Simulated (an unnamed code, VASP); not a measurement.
# AgBr: VASP beside the unnamed code

Aim: how closely do two programs agree when they are given the same cell, functional and k mesh? The cell comes out of the VASP series on this material, whose earlier steps may have relaxed, scaled or displaced it; both programs get it as it stands.

Method: plane waves, with VASP 6.6.1 beside it; relaxation of cell and atoms at LDA, in the unnamed code.

**1. The structure**

Symmetry: Fm-3m, No. 225, cubic system. The conventional cell has a = 5.588 Å, b = 5.588 Å, c = 5.588 Å, α = 90.00°, β = 90.00°, γ = 90.00°. Nearest to Ag lie 6 Br at 2.79 Å. Br has 6 Ag at 2.79 Å nearest. Farther neighbours and most contacts between anions are not listed.

**2. The unnamed code: relaxation of cell and atoms, LDA**

The unnamed code runs on its default PAW (the set named soft_2) files.

The relaxed volume is the usual yardstick between codes: its relative difference is about their pressure difference at one cell divided by the bulk modulus.

The input, input.yaml:

```yaml
crystal:
  lattice:
    - [0.0, 2.7940280234, 2.7940280234]
    - [2.7940280234, 0.0, 2.7940280234]
    - [2.7940280234, 2.7940280234, 0.0]
  atoms:
    - { symbol: Ag, position: [0.0, 0.0, 0.0] }
    - { symbol: Br, position: [0.5, 0.5, 0.5] }
hamiltonian:
  xc: lda
  pseudopotentials: { kind: paw }
kpoints:
  mp_grid: { grid: [6, 6, 6] }
scf:
  occupations: { method: gaussian, width: 0.03 }
relax:
  f_tol: 0.01
  max_steps: 60
  cell: { stress_tol: 0.05 }
output:
  forces: true
  stress: true
```

The run is started by

```bash
$ dft run input.yaml --threads 4 --pin off --max-ram 9216MiB --backend cpu --events-out ev --progress --plain --runs-dir out
```

Numbers of over 12 decimals in the logs are rounded to 6 here.

Output:

```text
Engine: dft, x86_64-unknown-linux-gnu
Pseudopotentials: kind: paw
Pseudopotential: Ag, paw, valence charge 19, recommended cutoff 420 eV (normal), Ag.paw
Pseudopotential: Br, paw, valence charge 7, recommended cutoff 420 eV (normal), Br.paw
Functional definition: SPW92
  exchange = slater_x
  correlation = pw_c
Crystal: 2 atoms, lattice volume = 43.624 Å³
Basis set: ecut = 420 eV, 869 PW (Γ)
Bands: 17, of which v1, the nominal top of the filled ones, is band 13 counted from 1 (12 counted from 0)
Symmetry: 48 space group operations
Space group: Fm-3m (ITA 225), of the structure as read, at distance tolerance 3.5e-5 Å
k-points: 16 of 216
Non-local potential: Ag, projectors of the file, l = 0: 3, l = 1: 2, l = 2: 2, l = 3: 1
Non-local potential: Br, projectors of the file, l = 0: 2, l = 1: 2, l = 2: 2
PAW form: soft (Blöchl's): semilocal exchange-correlation on the pseudo side does not see the compensation charge
PAW frozen core: Ag, regenerated for the run's functional, and the local potential with it (the file was generated under x = pbe(κ = 0.804, μ = 0.219515), c = pbe(β = 0.066725))
PAW frozen core: Br, regenerated for the run's functional, and the local potential with it (the file was generated under x = pbe(κ = 0.804, μ = 0.219515), c = pbe(β = 0.066725))
PAW one-centre angular grid: Ag, 590 points (default); XC on 64 Gauss nodes
PAW one-centre angular grid: Br, 110 points (default); XC on 64 Gauss nodes
Initial density: superposition of atomic densities (neutral atoms: chi_scale 0, normalization atom), corrected by the library's trained network
Initial wavefunctions: pseudopotential atomic-orbital guess
Functional: x = slater, c = lda
SCF iter   1: F=—  HF=-10152.477316 eV  |F-HF|=—  |Δ(HF+E_count)|=         —  Δρ=9.70e-3  dr2=3.29e-2  ethr=1.77e-3  ⟨swp⟩=5.2  Hψ=1328  notcnv=0
preconditioner: auto → none  [insulator: Δε(μ)=0.281 eV  Ē_g=10.788 eV  σ=0.030 eV  W_gap=1.00  n_scr=14 (ndim 8)  ℏωp=23.9 eV  f_vac=0.014  D(μ)=0.00/eV (n_scr^D=0)  ε∞_Penn≈5.9]
SCF iter   2: F=—  HF=-10152.471135 eV  |F-HF|=—  |Δ(HF+E_count)|=   6.18e-3  Δρ=4.73e-3  dr2=6.73e-3  ethr=1.27e-4  ⟨swp⟩=2.8  Hψ=643  notcnv=0
SCF iter   3: F=—  HF=-10152.469214 eV  |F-HF|=—  |Δ(HF+E_count)|=   1.92e-3  Δρ=1.91e-3  dr2=6.81e-4  ethr=2.59e-5  ⟨swp⟩=2.4  Hψ=498  notcnv=0
SCF iter   4: F=—  HF=-10152.469062 eV  |F-HF|=—  |Δ(HF+E_count)|=   1.52e-4  Δρ=4.81e-4  dr2=5.03e-5  ethr=2.62e-6  ⟨swp⟩=2.2  Hψ=407  notcnv=0
SCF iter   5: F=—  HF=-10152.469027 eV  |F-HF|=—  |Δ(HF+E_count)|=   3.53e-5  Δρ=3.68e-5  dr2=2.27e-7  ethr=1.93e-7  ⟨swp⟩=1.2  Hψ=283  notcnv=0
SCF iter   6: F=-10152.469027 eV  HF=-10152.469027 eV  |F-HF|=3.82e-9  |Δ(HF+E_count)|=   3.07e-8  Δρ=4.82e-6  dr2=6.12e-9  ethr=3.85e-10  ⟨swp⟩=5.0  Hψ=1047  notcnv=0
SCF 1 converged in 6 iterations: F = -10152.469027 eV  dr2 = 6.12e-9
  greatest PAW one-centre occupation: 1.002 electrons in one spin orbital (limit 2), on the Ag atom at site 0 (counted from 0), in its partial waves of l = 0
relax step   1: F+E_penalty+E_count = -10152.46902670 eV  Δ(F+E_penalty+E_count) = +0.000e0 eV  max|allowed force component| = 8.382e-31 eV/Å  Δτ_max = 0.0000 Å  P = -0.105 GPa  Ω = 43.624 Å³  (6 SCF iters, dr2 threshold 1.00e-7 eV, accepted)
[...]
relax step   2: F+E_penalty+E_count = -10152.46906463 eV  Δ(F+E_penalty+E_count) = -3.793e-5 eV  max|allowed force component| = 4.602e-30 eV/Å  Δτ_max = 0.0000 Å  P = +0.060 GPa  Ω = 43.510 Å³  energy of the carried Pulay correction = +2.177e-5 eV  (4 SCF iters, dr2 threshold 2.75e-8 eV, accepted)
[...]
relax step   3: F+E_penalty+E_count = -10152.46906438 eV  Δ(F+E_penalty+E_count) = +2.463e-7 eV  max|allowed force component| = 1.775e-30 eV/Å  Δτ_max = 0.0000 Å  P = -0.000 GPa  Ω = 43.551 Å³  energy of the carried Pulay correction = +1.387e-5 eV  (3 SCF iters, dr2 threshold 8.94e-9 eV, accepted)
[...]
relax step   4: F+E_penalty+E_count = -10152.46906177 eV  Δ(F+E_penalty+E_count) = +2.616e-6 eV  max|allowed force component| = 9.335e-30 eV/Å  Δτ_max = 0.0000 Å  P = -0.000 GPa  Ω = 43.551 Å³  stress off target by 3.52e-4 GPa  SCF on the basis re-selected at this cell (its energy is not comparable with the rows above)  (3 SCF iters)
basis re-selected at this cell: Δ(F+E_penalty+E_count) = +2.616e-6 eV, ΔP = -0.000 GPa vs the last step (what re-selecting the basis moved, of the pressure what is left beyond the Pulay correction that the steps carried, after the strain that the cell walked since its last selection, with what the two solves' SCF thresholds leave and, on support functions, any second-order correction that the steps lacked; it is no m [...]
SCF converged after 3 iterations
Free energy (F): -10152.469062 eV
Harris-Foulkes:  -10152.469062 eV  (|F-HF|=1.82e-12)
Internal energy: -10152.469062 eV  (E = F + TS)
E sigma→0 (E₀):  -10152.469062 eV
Fermi energy:    9.528123 eV
--- Per-component energies (eV) ---
  E_band       = -342.101301
  E_kinetic    = 663.128060
  E_local      = -3207.716776  (includes V_loc(G=0)·N_el)
  E_nonlocal   = 161.722014
  E_hartree    = 1404.415122
  E_xc         = -443.720589
  E_vxc        = -337.987138  (∫ρ·V_xc dr)
  E_paw        = -5934.218438  (= ΣΔE_a)
  E_vpaw       = -430.077947  (= ΣTr[D̂ρ^β])
  E_aug_tail   = 0.000265  (compensation charges beyond the density's cutoff)
  E_ewald      = -2797.010037
  E_core_change = 0.931319  (= ΣΔE_core)
  E_smearing   = -0.000000  (= −TS)
  E_closure    = 0.000000  (closes the sum)
  Σ components = -10152.469062   (vs F -10152.469062, Δ=0.00e0)
--- Forces (eV/Å), atoms counted from 1 ---
  atom   1  Ag     0.00000000    -0.00000000    -0.00000000
  atom   2  Br    -0.00000000     0.00000000    -0.00000000
  max |Σ_I F_I| component: 1.08e-29 eV/Å
--- Stress (GPa, compression-positive) ---
       -0.000352      -0.000000      -0.000000
       -0.000000      -0.000352      -0.000000
       -0.000000      -0.000000      -0.000352
  P = ⅓ Tr σ = -0.0004 GPa (-0.004 kbar)
--- Relaxed structure (3 steps of the walk, 3 accepted, 1 SCFs on fresh bases) ---
  F+E_penalty+E_count = -10152.46906177 eV   max|allowed force component| = 9.335e-30 eV/Å   (the final SCF, on the basis selected at the relaxed cell)
  cell:  # Å, volume = 43.5512 Å³
    - [0, 2.792479, 2.792479]
    - [2.792479, 0, 2.792479]
    - [2.792479, 2.792479, 0]
  atoms:
    - { symbol: Ag, position: [0, 0, 0] }
    - { symbol: Br, position: [0.5, 0.5, 0.5] }
```

The job ended after 0.79 s (4 threads of Intel Xeon Platinum 8375C at 2.90GHz (Ice Lake), shared host; peak memory 0.37 GiB).

**3. VASP: relaxation of cell and atoms, LDA**

The same cell, functional (in two slightly different forms), mesh and smearing now go to VASP, with its own data sets and cutoff.

Lines of VASP's logs that name or quote its potential files are left out.

The input, INCAR:

```
SYSTEM = AgBr
PREC = Accurate
ENCUT = 450
EDIFF = 1E-06
NELM = 100
ISMEAR = 0
SIGMA = 0.03
LREAL = .FALSE.
ALGO = Normal
GGA = CA
NBANDS = 15
LASPH = .TRUE.
LORBIT = 11
LWAVE = .FALSE.
LCHARG = .FALSE.
KPAR = 4
IBRION = 2
NSW = 50
ISIF = 3
EDIFFG = -0.006
```

The input, POSCAR:

```
AgBr
1.0
    0.0000000000      2.7940280234      2.7940280234
    2.7940280234      0.0000000000      2.7940280234
    2.7940280234      2.7940280234      0.0000000000
Ag Br
1 1
Direct
    0.0000000000      0.0000000000      0.0000000000
    0.5000000000      0.5000000000      0.5000000000
```

The input, KPOINTS:

```
Automatic mesh
0
Gamma
6 6 6
0 0 0
```

PAW data sets: Ag and Br (LDA family, release 64).

The run is started by

```bash
$ mpirun -np 4 vasp_std
```

Output:

```text
[banner, memory and clock lines left out]
running    4 mpi-ranks, on    1 nodes
 distrk:  each k-point on    1 cores,    4 groups
 distr:  one band on    1 cores,    1 groups

 POSCAR found type information on POSCAR AgBr
 POSCAR found :  2 types and       2 ions
 LDA part: xc-table for (Slater(with rela. corr.)+CA(PZ))
 , standard interpolation
 POSCAR, INCAR and KPOINTS ok, starting setup
 FFT: planning ... GRIDC
 FFT: planning ... GRID_SOFT
 FFT: planning ... GRID
 WAVECAR not read
 entering main loop
       N       E                     dE             d eps       ncg     rms          rms(c)
DAV:   1     0.859639583493E+02    0.85964E+02   -0.77618E+03   512   0.947E+02
DAV:   2    -0.345926291221E+01   -0.89423E+02   -0.82486E+02   599   0.211E+02
DAV:   3    -0.650717490597E+01   -0.30479E+01   -0.30412E+01   564   0.403E+01
DAV:   4    -0.652410401918E+01   -0.16929E-01   -0.16928E-01   585   0.324E+00
DAV:   5    -0.652426164870E+01   -0.15763E-03   -0.15763E-03   627   0.307E-01    0.771E+00
DAV:   6    -0.641731516932E+01    0.10695E+00   -0.22275E-01   550   0.688E+00    0.509E+00
DAV:   7    -0.641118309990E+01    0.61321E-02   -0.41672E-02   536   0.146E+00    0.177E+00
DAV:   8    -0.640992873811E+01    0.12544E-02   -0.24097E-03   592   0.515E-01    0.236E-01
DAV:   9    -0.640982473359E+01    0.10400E-03   -0.35380E-04   564   0.198E-01    0.430E-02
DAV:  10    -0.640982501963E+01   -0.28604E-06   -0.90088E-06   585   0.435E-02
   1 F= -.64098250E+01 E0= -.64098250E+01  d E =-.640983E+01
 curvature:   0.00 expect dE= 0.000E+00 dE for cont linesearch  0.000E+00
 trial: gam= 0.00000 g(F)=  0.913E-63 g(S)=  0.256E-05 ort = 0.000E+00 (trialstep = 0.100E+01)
 search vector abs. value=  0.256E-05
 reached required accuracy - stopping structural energy minimisation
```

Parts of OUTCAR (step 3):

```text
ion  position               nearest neighbor table
   1  0.000  0.000  0.000-   2 2.79   2 2.79   2 2.79   2 2.79   2 2.79   2 2.79
   2  0.500  0.500  0.500-   1 2.79   1 2.79   1 2.79   1 2.79   1 2.79   1 2.79

  LATTYP: Found a face centered cubic cell.
 ALAT       =     5.5880560468

 Subroutine GETGRP returns: Found 48 space group operations
 (whereof 48 operations were pure point group operations)

The static configuration has the point symmetry O_h .

 Found     16 irreducible k-points:

   k-points           NKPTS =     16   k-points in BZ     NKDIM =     16   number of bands    NBANDS=     15

   dimension x,y,z NGX =    28 NGY =   28 NGZ =   28
   dimension x,y,z NGXF=    56 NGYF=   56 NGZF=   56

   ENCUT  =  450.0 eV  33.07 Ry    5.75 a.u.   6.83  6.83  6.83*2*pi/ulx,y,z

   NELECT =      18.0000    total number of electrons

 k-points in reciprocal lattice and weights: Automatic mesh
   0.00000000  0.00000000  0.00000000       0.005
   0.16666667  0.00000000  0.00000000       0.037
   0.33333333  0.00000000  0.00000000       0.037
   0.50000000  0.00000000  0.00000000       0.019
   0.16666667  0.16666667  0.00000000       0.028
   0.33333333  0.16666667  0.00000000       0.111
   0.50000000  0.16666667  0.00000000       0.111
  -0.33333333  0.16666667  0.00000000       0.111
  -0.16666667  0.16666667  0.00000000       0.056
[...]
-0.33333333  0.33333333  0.16666667       0.111
  -0.33333333  0.50000000  0.16666667       0.056

 average (electrostatic) potential at core
       1 -73.3392       2 -67.2587

 E-fermi :   4.7143

 k-point     1 :       0.0000    0.0000    0.0000
  band No.  band energies     occupation
    ...
      5       1.3063      2.00000
      6       1.3063      2.00000
      7       2.3228      2.00000
      8       2.3228      2.00000
      9       2.3228      2.00000
     10       4.9691      0.00000
     11      14.3701      0.00000
     12      14.3701      0.00000
     13      14.3701      0.00000
     14      15.2449      0.00000
    ...

 k-point     2 :       0.1667    0.0000    0.0000
  band No.  band energies     occupation
    ...
      5       1.3958      2.00000
      6       1.3958      2.00000
      7       1.8584      2.00000
      8       3.1163      2.00000
      9       3.1163      2.00000
     10       6.4131      0.00000
     11      12.3635      0.00000
     12      13.5613      0.00000
     13      13.5613      0.00000
     14      15.4933      0.00000
    ...

 k-point     3 :       0.3333    0.0000    0.0000
  band No.  band energies     occupation
    ...
      5       1.5883      2.00000
      6       1.5883      2.00000
      7       1.9626      2.00000
      8       4.1110      2.00000
      9       4.1110      2.00000
     10       7.8155      0.00000
     11      11.2200      0.00000
     12      11.7391      0.00000
     13      11.7391      0.00000
     14      15.8145      0.00000
    ...

  Total       -0.0059447     -0.0059447     -0.0059447     -0.0000000     -0.0000000      0.0000000
  in kB       -0.2183331     -0.2183331     -0.2183331     -0.0000000     -0.0000000      0.0000000
  external PRESSURE =      -0.2183331 kB  Pullay stress =       0.0000000 kB

  energy-cutoff  :      450.00
  volume of cell :       43.62
      direct lattice vectors                 reciprocal lattice vectors
     0.000000000  2.794028023  2.794028023    -0.178953108  0.178953108  0.178953108
     2.794028023  0.000000000  2.794028023     0.178953108 -0.178953108  0.178953108
     2.794028023  2.794028023  0.000000000     0.178953108  0.178953108 -0.178953108

 POSITION                                       TOTAL-FORCE (eV/Angst)
 -----------------------------------------------------------------------------------
      0.00000      0.00000      0.00000         0.000000     -0.000000     -0.000000
      2.79403      2.79403      2.79403        -0.000000      0.000000      0.000000
 -----------------------------------------------------------------------------------
    total drift:                                0.000000      0.000000      0.000000

  FREE ENERGIE OF THE ION-ELECTRON SYSTEM (eV)
  ---------------------------------------------------
  free  energy   TOTEN  =        -6.4098250196 eV

  energy  without entropy=       -6.4098250196  energy(sigma->0) =       -6.40982502

 reached required accuracy - stopping structural energy minimisation

 total charge
# of ion       s       p       d       tot
------------------------------------------
    1        0.263   0.192   9.332   9.786
    2        1.619   3.184   0.037   4.840
--------------------------------------------------
tot          1.882   3.376   9.369  14.627

[... 3 further parts left out ...]
```

**4. Side by side**

Known differences besides the PAW data sets themselves: the two LDA forms differ slightly; both relaxations stop at a tolerance, which leaves soft axes loose, and VASP keeps its plane-wave basis; the data sets hold 26 valence electrons in the unnamed code (default PAW (the set named soft_2) files) and 18 in VASP; the cutoff is 420 eV in the unnamed code and 450 eV in VASP; the unnamed code makes its cores anew for this functional, VASP keeps those of its LDA data sets; the unnamed code adds a Pulay correction to the stress that steers its cell, VASP none. Total energies have different zeros and are not compared.

Both answers:

```csv
quantity,unnamed code,VASP,difference
volume (Å³),43.55,43.62,-0.17 %
"edge a after relaxation, in the typed setting (Å)",3.949,3.951,-0.06 %
```

The walks stopped with 0.00 GPa left in the unnamed code and -0.02 GPa in VASP; each walk ends within a tolerance, so the volume difference is uncertain by about these residues over the bulk modulus, most in soft cells.

**5. Summary of results**

| Item | Value |
| --- | --- |
| difference in volume (relaxation of cell and atoms, LDA) | -0.17 % |

What this shows: The difference in volume is -0.17 % (relaxation of cell and atoms, LDA), within the 1.2 % picked in this series as the mark of a large difference, as far as the stopping tolerances let one tell. Differences of this kind measure data sets and numerical settings, not the functional's error against experiment.

[Lines on the potential files, build, host, timing and source positions are cut from VASP's logs without a mark.]

[Logs are printed without paths, hosts, clocks, repeated set-up lines and the standing remarks that a program may print on its own settings, such as how far it seeks lower states.]

[Hosts, paths, dates, database ids (printed as entryN), source tags and the programs' standing remarks are cut or masked in the printed files.]
